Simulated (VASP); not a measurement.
# Cs2Se: band edges, masses and strain, part 7 of 11

The runs below take Cs2Se at its given cell and follow the band edges through several levels. The start is a computed cell from the Materials Project.

VASP 6.6.1, plane waves and PAW; the level of theory is named at each step.

So far, least gap on mesh and path (eV): step 3 (bands on a dense mesh, LDA) 1.07; step 5 (bands with spin-orbit coupling, LDA, spin-orbit coupling) 1.03; step 8 (bands on the mesh of the strain series, LDA) 1.07; step 10 (bands of the strained cell, strain hydrostatic -0.5 %, LDA) 1.08.

## (12) Bands of the strained cell, strain hydrostatic 0.5 %

Level of this step: LDA; plane waves and PAW (Cs_sv, Se) (VASP).

Contents of INCAR:

```
SYSTEM = Cs2Se
PREC = Accurate
ENCUT = 400
EDIFF = 1E-06
NELM = 100
ISMEAR = 0
SIGMA = 0.02
LREAL = .FALSE.
ALGO = Normal
GGA = CA
NBANDS = 25
LORBIT = 11
LWAVE = .FALSE.
LCHARG = .FALSE.
KPAR = 4
ISIF = 2
```

Contents of POSCAR:

```
Cs2Se
1.0
    5.5325319486      0.0000000000      0.0000000000
   -2.7662659743      4.7913132152      0.0000000000
    0.0000000000      0.0000000000      6.6595460700
Cs Se
2 1
Direct
    0.6666666670      0.3333333330      0.7894164374
    0.3333333330      0.6666666670      0.2105835626
    0.0000000000      0.0000000000      0.0000000000
```

Contents of KPOINTS:

```
Automatic mesh
0
Gamma
6 6 4
0 0 0
```

Contents of KPOINTS_OPT:

```
Line mode
16
Line-mode
Reciprocal
  0.00000000   0.00000000   0.00000000 GAMMA
  0.50000000   0.00000000   0.00000000 M

  0.50000000   0.00000000   0.00000000 M
  0.33333333   0.33333333   0.00000000 K

  0.33333333   0.33333333   0.00000000 K
  0.00000000   0.00000000   0.00000000 GAMMA

  0.00000000   0.00000000   0.00000000 GAMMA
  0.00000000   0.00000000   0.50000000 A

  0.00000000   0.00000000   0.50000000 A
  0.50000000   0.00000000   0.50000000 L

  0.50000000   0.00000000   0.50000000 L
  0.33333333   0.33333333   0.50000000 H

  0.33333333   0.33333333   0.50000000 H
  0.00000000   0.00000000   0.50000000 A

  0.50000000   0.00000000   0.50000000 L
  0.50000000   0.00000000   0.00000000 M

  0.33333333   0.33333333   0.00000000 K
  0.33333333   0.33333333   0.50000000 H
```

Potentials, in the order of the species: Cs_sv and Se (LDA family, release 64).

Started as:

```sh
> mpirun -np 4 vasp_std
```

The log of the run:

```text
[... set-up lines as in an earlier step ...]
 entering main loop
       N       E                     dE             d eps       ncg     rms          rms(c)
DAV:   1     0.128304897929E+03    0.12830E+03   -0.76509E+03  1200   0.615E+02
DAV:   2     0.174404567422E+01   -0.12656E+03   -0.12027E+03  1550   0.135E+02
DAV:   3    -0.108729464415E+02   -0.12617E+02   -0.12575E+02  1541   0.449E+01
DAV:   4    -0.110336303881E+02   -0.16068E+00   -0.16064E+00  1415   0.595E+00
[...]
DAV:  13    -0.908340744133E+01   -0.43181E-05   -0.18059E-04  1461   0.456E-02    0.135E-02
DAV:  14    -0.908340579585E+01    0.16455E-05   -0.79809E-06  1456   0.115E-02    0.563E-03
DAV:  15    -0.908340496825E+01    0.82760E-06   -0.93773E-06  1492   0.772E-03
   1 F= -.90834050E+01 E0= -.90834050E+01  d E =-.256351E-27
 Start KPOINTS_OPT (optional k-point list driver)
k-point batch [1-24\144]
       N       E                     dE             ncg
DAV:   1    -0.179688779360E+04   -0.94047E+04     1200
DAV:   2    -0.472119964171E+04   -0.29243E+04     1544
DAV:   3    -0.503130693959E+04   -0.31011E+03     1560
DAV:   4    -0.503551798024E+04   -0.42110E+01     1430
DAV:   5    -0.503555550997E+04   -0.37530E-01     1546
DAV:   6    -0.503555597481E+04   -0.46484E-03     1486
DAV:   7    -0.503555598235E+04   -0.75388E-05     1572
DAV:   8    -0.503555598246E+04   -0.10977E-06     1150
[...]
k-point batch [121-144\144]
       N       E                     dE             ncg
DAV:   1    -0.181141847607E+04   -0.14202E+05     1200
DAV:   2    -0.471571776088E+04   -0.29043E+04     1514
DAV:   3    -0.502117052668E+04   -0.30545E+03     1578
DAV:   4    -0.502515709069E+04   -0.39866E+01     1423
DAV:   5    -0.502519159322E+04   -0.34503E-01     1590
DAV:   6    -0.502519202690E+04   -0.43368E-03     1462
DAV:   7    -0.502519203402E+04   -0.71204E-05     1554
DAV:   8    -0.502519203413E+04   -0.11505E-06     1125
```

It took 51 s on 4 MPI ranks of Intel Xeon Platinum 8488C (Sapphire Rapids), shared host; peak memory 1 GiB; 3 min of CPU time.

OUTCAR, selected parts (step 12):

```text
  Total       -0.9709190     -0.9709190     -0.3467794      0.0000000      0.0000000      0.0000000
  in kB       -8.8119183     -8.8119183     -3.1473191      0.0000000      0.0000000      0.0000000
  external PRESSURE =      -6.9237185 kB  Pullay stress =       0.0000000 kB

 POSITION                                       TOTAL-FORCE (eV/Angst)
 -----------------------------------------------------------------------------------
      2.76627      1.59710      5.25716        -0.000000      0.000000      0.000475
     -0.00000      3.19421      1.40239         0.000000     -0.000000     -0.000475
      0.00000      0.00000      0.00000         0.000000      0.000000      0.000000
 -----------------------------------------------------------------------------------
    total drift:                                0.000000     -0.000000      0.000000

  FREE ENERGIE OF THE ION-ELECTRON SYSTEM (eV)
  ---------------------------------------------------
  free  energy   TOTEN  =        -9.0834049683 eV

  energy  without entropy=       -9.0834049683  energy(sigma->0) =       -9.08340497

[... 2 parts as in an earlier step ...]

[... 1 further part left out ...]
[key lines of the parts left out:]
E-fermi :   0.0876
```

The run ends at a pressure of -0.69 GPa, with forces up to 4.7e-4 eV/Å.

## (13) Strained cell, atoms relaxed, strain along x -0.5 %

Changes to INCAR since step 12:

```diff
@@ -10,3 +10,3 @@
 GGA = CA
-NBANDS = 25
+NBANDS = 18
 LORBIT = 11
@@ -15,2 +15,5 @@
 KPAR = 4
+IBRION = 2
+NSW = 30
 ISIF = 2
+EDIFFG = -0.003
```

Contents of POSCAR:

```
Cs2Se
1.0
    5.4774818794      0.0000000000      0.0000000000
   -2.7387409397      4.7674758360      0.0000000000
    0.0000000000      0.0000000000      6.6264140000
Cs Se
2 1
Direct
    0.6666666670      0.3333333330      0.7857068537
    0.3333333330      0.6666666670      0.2142931463
    0.0000000000      0.0000000000      0.0000000000
```

KPOINTS is that of step 12.

Started as:

```sh
> mpirun -np 4 vasp_std
```

The log of the run:

```text
[... set-up lines as in an earlier step ...]
 entering main loop
       N       E                     dE             d eps       ncg     rms          rms(c)
DAV:   1     0.138447506221E+03    0.13845E+03   -0.79682E+03  1692   0.854E+02
DAV:   2     0.293833922971E+01   -0.13551E+03   -0.13192E+03  2206   0.173E+02
DAV:   3    -0.108401054646E+02   -0.13778E+02   -0.13761E+02  1872   0.606E+01
DAV:   4    -0.110296732461E+02   -0.18957E+00   -0.18952E+00  2444   0.863E+00
[...]
DAV:  13    -0.909823377902E+01   -0.21998E-04   -0.23662E-04  2138   0.595E-02    0.101E-02
DAV:  14    -0.909823260150E+01    0.11775E-05   -0.74707E-06  2148   0.124E-02    0.407E-03
DAV:  15    -0.909823171127E+01    0.89023E-06   -0.51922E-06  1544   0.752E-03
   1 F= -.90982317E+01 E0= -.90982317E+01  d E =-.909823E+01
[... from here on, the cycles between the ionic steps are left out ...]
   2 F= -.90982572E+01 E0= -.90982572E+01  d E =-.254963E-04
   3 F= -.90983232E+01 E0= -.90983232E+01  d E =-.914963E-04
   4 F= -.90984100E+01 E0= -.90984100E+01  d E =-.178270E-03
   5 F= -.90984004E+01 E0= -.90984004E+01  d E =-.168724E-03
   6 F= -.90984361E+01 E0= -.90984361E+01  d E =-.204367E-03
[...]
reached required accuracy - stopping structural energy minimisation
```

The job ended after 46 s (4 MPI ranks; peak memory 0.98 GiB).

Parts of OUTCAR (step 13):

```text
  Total       -0.8190064     -0.8714573     -0.3683984      0.0000000     -0.0029253      0.0000000
  in kB       -7.5831539     -8.0687952     -3.4109891      0.0000000     -0.0270857      0.0000000
  external PRESSURE =      -6.3543127 kB  Pullay stress =       0.0000000 kB

 POSITION                                       TOTAL-FORCE (eV/Angst)
 -----------------------------------------------------------------------------------
      2.73874      1.59281      5.19466         0.000000     -0.000753     -0.000399
     -0.00000      3.17467      1.43175         0.000000      0.000753      0.000399
      0.00000      0.00000      0.00000         0.000000      0.000000      0.000000
 -----------------------------------------------------------------------------------
    total drift:                               -0.000000      0.000000      0.000000

  FREE ENERGIE OF THE ION-ELECTRON SYSTEM (eV)
  ---------------------------------------------------
  free  energy   TOTEN  =        -9.0984360779 eV

  energy  without entropy=       -9.0984360779  energy(sigma->0) =       -9.09843608

[... 1 part as in an earlier step ...]

[... 3 further parts left out ...]
[key lines of the parts left out:]
E-fermi :   0.1221
```

The run keeps the 4 symmetry operations of its start, so it cannot find a distortion of lower symmetry.

The steps of the relaxation:

| step | energy less that of the first step (eV) | largest force (eV/Å) |
| --- | --- | --- |
| 1 | 0.0000 | 0.0165 |
| 2 | 0.0000 | 0.0155 |
| 3 | -0.0001 | 0.0110 |
| 4 | -0.0002 | 0.0058 |
| 5 | -0.0002 | 0.0071 |
| 6 | -0.0002 | 0.0009 |

The atoms that moved most (Å):

| atom | dx | dy | dz | length |
| --- | --- | --- | --- | --- |
| Cs1 | 0.000 | 0.004 | -0.012 | 0.012 |
| Cs2 | 0.000 | -0.004 | 0.012 | 0.012 |

The relaxed structure:

```
Cs Se
1.0
     5.47748    0.00000    0.00000
    -2.73874    4.76748    0.00000
     0.00000    0.00000    6.62641
Cs Se
2 1
Direct
  0.66705 0.33410 0.78393
  0.33295 0.66590 0.21607
  0.00000 0.00000 0.00000
```

From the first step to the last the energy fell by 0.000 eV, and the largest move was 0.012 Å (Cs1 and 1 other atom alike).

## (14) Bands of the strained cell, strain along x -0.5 %

Changes to INCAR since step 13:

```diff
@@ -10,3 +10,3 @@
 GGA = CA
-NBANDS = 18
+NBANDS = 25
 LORBIT = 11
@@ -15,5 +15,2 @@
 KPAR = 4
-IBRION = 2
-NSW = 30
 ISIF = 2
-EDIFFG = -0.003
```

Contents of POSCAR:

```
Cs2Se
1.0
    5.4774818794      0.0000000000      0.0000000000
   -2.7387409397      4.7674758360      0.0000000000
    0.0000000000      0.0000000000      6.6264140000
Cs Se
2 1
Direct
    0.6670493113      0.3340986215      0.7839330085
    0.3329506887      0.6659013785      0.2160669915
    0.0000000000      0.0000000000      0.0000000000
```

KPOINTS is that of step 13.

Contents of KPOINTS_OPT:

```
Line mode
16
Line-mode
Reciprocal
  0.00000000   0.00000000   0.00000000 GAMMA
 -0.66500417   0.33250208   0.00000000 X

 -0.66500417   0.33250208   0.00000000 X
 -0.50000000   0.00000000   0.00000000 S

 -0.50000000   0.00000000   0.00000000 S
 -0.50000000   0.00000000   0.50000000 R

 -0.50000000   0.00000000   0.50000000 R
 -0.66500417   0.33250208   0.50000000 A

 -0.66500417   0.33250208   0.50000000 A
  0.00000000   0.00000000   0.50000000 Z

  0.00000000   0.00000000   0.50000000 Z
  0.00000000   0.00000000   0.00000000 GAMMA

  0.00000000   0.00000000   0.00000000 GAMMA
  0.00000000  -0.50000000   0.00000000 Y

  0.00000000  -0.50000000   0.00000000 Y
 -0.33499583  -0.33250208   0.00000000 X1

 -0.33499583  -0.33250208   0.00000000 X1
 -0.33499583  -0.33250208   0.50000000 A1

 -0.33499583  -0.33250208   0.50000000 A1
  0.00000000  -0.50000000   0.50000000 T

  0.00000000  -0.50000000   0.50000000 T
  0.00000000  -0.50000000   0.00000000 Y

  0.00000000   0.00000000   0.50000000 Z
  0.00000000  -0.50000000   0.50000000 T
```

Started as:

```sh
> mpirun -np 4 vasp_std
```

The log of the run:

```text
[... set-up lines as in an earlier step ...]
 entering main loop
       N       E                     dE             d eps       ncg     rms          rms(c)
DAV:   1     0.126267196025E+03    0.12627E+03   -0.76893E+03  2350   0.617E+02
DAV:   2     0.135621982038E+01   -0.12491E+03   -0.11942E+03  3021   0.134E+02
DAV:   3    -0.108711497382E+02   -0.12227E+02   -0.12188E+02  3020   0.443E+01
DAV:   4    -0.110241071238E+02   -0.15296E+00   -0.15292E+00  2852   0.584E+00
[...]
DAV:  13    -0.909843948146E+01   -0.60621E-05   -0.16375E-04  2863   0.428E-02    0.151E-02
DAV:  14    -0.909843697615E+01    0.25053E-05   -0.81415E-06  2813   0.116E-02    0.622E-03
DAV:  15    -0.909843607600E+01    0.90015E-06   -0.94537E-06  2952   0.785E-03
   1 F= -.90984361E+01 E0= -.90984361E+01  d E =-.118242E-36
 Start KPOINTS_OPT (optional k-point list driver)
k-point batch [1-47\192]
       N       E                     dE             ncg
DAV:   1    -0.348578501963E+04   -0.23197E+05     2350
DAV:   2    -0.917186561474E+04   -0.56861E+04     2959
DAV:   3    -0.975697976549E+04   -0.58511E+03     3113
DAV:   4    -0.976455919980E+04   -0.75794E+01     2802
DAV:   5    -0.976462475839E+04   -0.65559E-01     3092
DAV:   6    -0.976462551757E+04   -0.75919E-03     2913
DAV:   7    -0.976462552932E+04   -0.11748E-04     2987
DAV:   8    -0.976462552950E+04   -0.17631E-06     2310
[...]
k-point batch [189-192\192]
       N       E                     dE             ncg
DAV:   1     0.192849093703E+05   -0.22344E+04      200
DAV:   2     0.188085882976E+05   -0.47632E+03      253
DAV:   3     0.187611675648E+05   -0.47421E+02      255
DAV:   4     0.187605403848E+05   -0.62718E+00      256
DAV:   5     0.187605350314E+05   -0.53533E-02      248
DAV:   6     0.187605349636E+05   -0.67822E-04      255
DAV:   7     0.187605349627E+05   -0.91536E-06      240
```

Run time: 74 s. Hardware: 4 MPI ranks; peak memory 1.3 GiB.

Parts of OUTCAR (step 14):

```text
  Total       -0.8230500     -0.8755137     -0.3754914      0.0000000     -0.0028010      0.0000000
  in kB       -7.6205929     -8.1063527     -3.4766624      0.0000000     -0.0259348      0.0000000
  external PRESSURE =      -6.4012027 kB  Pullay stress =       0.0000000 kB

 POSITION                                       TOTAL-FORCE (eV/Angst)
 -----------------------------------------------------------------------------------
      2.73874      1.59281      5.19466         0.000000     -0.000774     -0.000196
     -0.00000      3.17467      1.43175        -0.000000      0.000774      0.000196
      0.00000      0.00000      0.00000         0.000000      0.000000      0.000000
 -----------------------------------------------------------------------------------
    total drift:                               -0.000000      0.000000      0.000000

  FREE ENERGIE OF THE ION-ELECTRON SYSTEM (eV)
  ---------------------------------------------------
  free  energy   TOTEN  =        -9.0984360760 eV

  energy  without entropy=       -9.0984360760  energy(sigma->0) =       -9.09843608

[... 1 part as in an earlier step ...]

[... 2 further parts left out ...]
[key lines of the parts left out:]
E-fermi :   0.1752
```

Electronic bands along the path, in eV, zero at the valence-band top; v1 is the highest filled band, c1 the lowest empty one:

| point | v4 | v3 | v2 | v1 | c1 | c2 | c3 | c4 |
| --- | --- | --- | --- | --- | --- | --- | --- | --- |
| Γ | -8.14 | -0.59 | -0.44 | -0.43 | 1.07 | 3.74 | 4.24 | 4.25 |
| 0.47 of the way | -8.01 | -0.58 | -0.40 | -0.20 | 2.00 | 2.92 | 3.49 | 4.31 |
| X | -8.02 | -0.26 | -0.26 | -0.06 | 2.60 | 2.61 | 2.71 | 4.90 |
| 0.53 of the way | -8.01 | -0.50 | -0.18 | -0.02 | 2.59 | 2.71 | 2.82 | 4.45 |
| S | -8.01 | -0.61 | -0.17 | 0.00 | 2.60 | 2.80 | 2.86 | 4.37 |
| 0.47 of the way | -7.97 | -0.62 | -0.16 | -0.03 | 2.73 | 2.89 | 3.17 | 4.43 |
| R | -7.93 | -0.62 | -0.14 | -0.06 | 2.76 | 3.21 | 3.73 | 4.48 |
| 0.53 of the way | -7.94 | -0.50 | -0.22 | -0.11 | 2.98 | 3.28 | 3.85 | 3.90 |
| A | -7.96 | -0.31 | -0.31 | -0.19 | 3.25 | 3.25 | 3.69 | 4.27 |
| 0.47 of the way | -8.02 | -0.53 | -0.42 | -0.19 | 2.67 | 3.39 | 3.74 | 4.21 |
| Z | -8.19 | -0.78 | -0.47 | -0.47 | 2.65 | 3.09 | 3.69 | 3.72 |
| 0.47 of the way | -8.17 | -0.70 | -0.46 | -0.45 | 1.66 | 3.85 | 3.89 | 3.92 |
| Γ | -8.14 | -0.59 | -0.44 | -0.43 | 1.07 | 3.74 | 4.24 | 4.25 |
| 0.53 of the way | -8.02 | -0.64 | -0.28 | -0.28 | 1.99 | 2.91 | 3.55 | 4.21 |
| Y | -8.00 | -0.62 | -0.16 | 0.00 | 2.59 | 2.80 | 2.85 | 4.38 |
| 0.53 of the way | -8.01 | -0.47 | -0.18 | -0.03 | 2.59 | 2.68 | 2.80 | 4.49 |
| X1 | -8.02 | -0.26 | -0.26 | -0.06 | 2.60 | 2.61 | 2.71 | 4.90 |
| 0.53 of the way | -7.98 | -0.29 | -0.29 | -0.14 | 2.89 | 2.89 | 3.14 | 4.62 |
| A1 | -7.96 | -0.31 | -0.31 | -0.19 | 3.25 | 3.25 | 3.69 | 4.27 |
| 0.47 of the way | -7.94 | -0.50 | -0.22 | -0.11 | 2.98 | 3.27 | 3.85 | 3.90 |
| T | -7.93 | -0.63 | -0.14 | -0.06 | 2.75 | 3.20 | 3.72 | 4.47 |
| 0.47 of the way | -7.96 | -0.62 | -0.15 | -0.04 | 2.73 | 2.93 | 3.25 | 4.45 |
| Y | -8.00 | -0.62 | -0.16 | 0.00 | 2.59 | 2.80 | 2.85 | 4.38 |
| jump to Z | -8.19 | -0.78 | -0.47 | -0.47 | 2.65 | 3.09 | 3.69 | 3.72 |
| 0.53 of the way | -8.04 | -0.63 | -0.32 | -0.29 | 2.60 | 3.31 | 4.04 | 4.11 |
| T | -7.93 | -0.63 | -0.14 | -0.06 | 2.75 | 3.20 | 3.72 | 4.47 |

Of the projections kept (Cs, Se), the largest for each band there; the rest of the weight can lie on other orbitals:

| point | v4 | v3 | v2 | v1 | c1 | c2 | c3 | c4 |
| --- | --- | --- | --- | --- | --- | --- | --- | --- |
| Γ | Cs 1.00 | Se 0.93 | Se 0.88 | Se 0.89 | Cs 0.69 | Se 0.54 | Cs 0.94 | Cs 0.94 |
| X | Cs 0.85 | Se 0.85 | Se 0.85 | Se 0.92 | Cs 0.88 | Cs 0.87 | Cs 0.95 | Cs 0.97 |
| S | Cs 0.87 | Se 0.88 | Se 0.86 | Se 0.89 | Cs 0.97 | Cs 0.61 | Cs 0.91 | Cs 0.92 |
| R | Cs 0.90 | Se 0.89 | Se 0.86 | Se 0.87 | Cs 0.93 | Cs 0.75 | Cs 0.95 | Cs 0.50 |
| A | Cs 0.85 | Se 0.86 | Se 0.86 | Se 0.89 | Cs 0.93 | Cs 0.93 | Cs 0.64 | Cs 0.77 |
| Z | Cs 1.00 | Se 0.91 | Se 0.89 | Se 0.89 | Se 0.54 | Cs 0.63 | Cs 0.94 | Cs 0.94 |

The value for the least gap on mesh and path stays at 1.07 eV, as in step 8 (changed since: strain along x -0.5 %).

## (15) Strained cell, atoms relaxed, strain along x 0.5 %

Changes to INCAR since step 14:

```diff
@@ -10,3 +10,3 @@
 GGA = CA
-NBANDS = 25
+NBANDS = 18
 LORBIT = 11
@@ -15,2 +15,5 @@
 KPAR = 4
+IBRION = 2
+NSW = 30
 ISIF = 2
+EDIFFG = -0.003
```

Contents of POSCAR:

```
Cs2Se
1.0
    5.5325319486      0.0000000000      0.0000000000
   -2.7662659743      4.7674758360      0.0000000000
    0.0000000000      0.0000000000      6.6264140000
Cs Se
2 1
Direct
    0.6666666670      0.3333333330      0.7857068537
    0.3333333330      0.6666666670      0.2142931463
    0.0000000000      0.0000000000      0.0000000000
```

KPOINTS is that of step 14.

Started as:

```sh
> mpirun -np 4 vasp_std
```

The log of the run:

```text
[... set-up lines as in an earlier step ...]
 entering main loop
       N       E                     dE             d eps       ncg     rms          rms(c)
DAV:   1     0.138891954207E+03    0.13889E+03   -0.79549E+03  1692   0.853E+02
DAV:   2     0.315674401888E+01   -0.13574E+03   -0.13241E+03  2198   0.172E+02
DAV:   3    -0.108270904373E+02   -0.13984E+02   -0.13967E+02  1878   0.604E+01
DAV:   4    -0.110210219359E+02   -0.19393E+00   -0.19388E+00  2474   0.871E+00
[...]
DAV:  12    -0.908957004175E+01    0.36894E-03   -0.30671E-03  1858   0.195E-01    0.114E-02
DAV:  13    -0.908959036488E+01   -0.20323E-04   -0.18598E-04  2128   0.559E-02    0.945E-03
DAV:  14    -0.908959107618E+01   -0.71130E-06   -0.32257E-06  2138   0.922E-03
   1 F= -.90895911E+01 E0= -.90895911E+01  d E =-.908959E+01
[...]
2 F= -.90895987E+01 E0= -.90895987E+01  d E =-.764242E-05
[...]
3 F= -.90896226E+01 E0= -.90896226E+01  d E =-.315156E-04
[...]
4 F= -.90896543E+01 E0= -.90896543E+01  d E =-.632071E-04
[...]
reached required accuracy - stopping structural energy minimisation
```

Elapsed: 34 s, on 4 MPI ranks; peak memory 0.96 GiB; 2 min of CPU time.

From OUTCAR (step 15):

```text
  Total       -0.9741799     -0.9162843     -0.3669624      0.0000000      0.0078680      0.0000000
  in kB       -8.9301496     -8.3994302     -3.3638851      0.0000000      0.0721245      0.0000000
  external PRESSURE =      -6.8978216 kB  Pullay stress =       0.0000000 kB

 POSITION                                       TOTAL-FORCE (eV/Angst)
 -----------------------------------------------------------------------------------
      2.76627      1.58701      5.21059         0.000000     -0.000727      0.002515
     -0.00000      3.18047      1.41583         0.000000      0.000727     -0.002515
      0.00000      0.00000      0.00000         0.000000      0.000000      0.000000
 -----------------------------------------------------------------------------------
    total drift:                               -0.000000      0.000000      0.000000

  FREE ENERGIE OF THE ION-ELECTRON SYSTEM (eV)
  ---------------------------------------------------
  free  energy   TOTEN  =        -9.0896542833 eV

  energy  without entropy=       -9.0896542833  energy(sigma->0) =       -9.08965428

[... 2 parts as in an earlier step ...]

[... 2 further parts left out ...]
[key lines of the parts left out:]
E-fermi :   0.0785
```

Hardly anything moved in the relaxation; the energy changed by under 0.2 meV an atom.

[end of part 7 of 11]

[Lines on the potential files, build, host, timing and source positions are cut from VASP's logs without a mark.]

[Logs are printed without paths, hosts, clocks, repeated set-up lines and the standing remarks that a program may print on its own settings, such as how far it seeks lower states.]

[Hosts, paths, dates, database ids (printed as entryN), source tags and the programs' standing remarks are cut or masked in the printed files.]

[In band tables of VASP the shares of atoms and orbitals are scaled to a sum of 1 inside the atoms' spheres.]
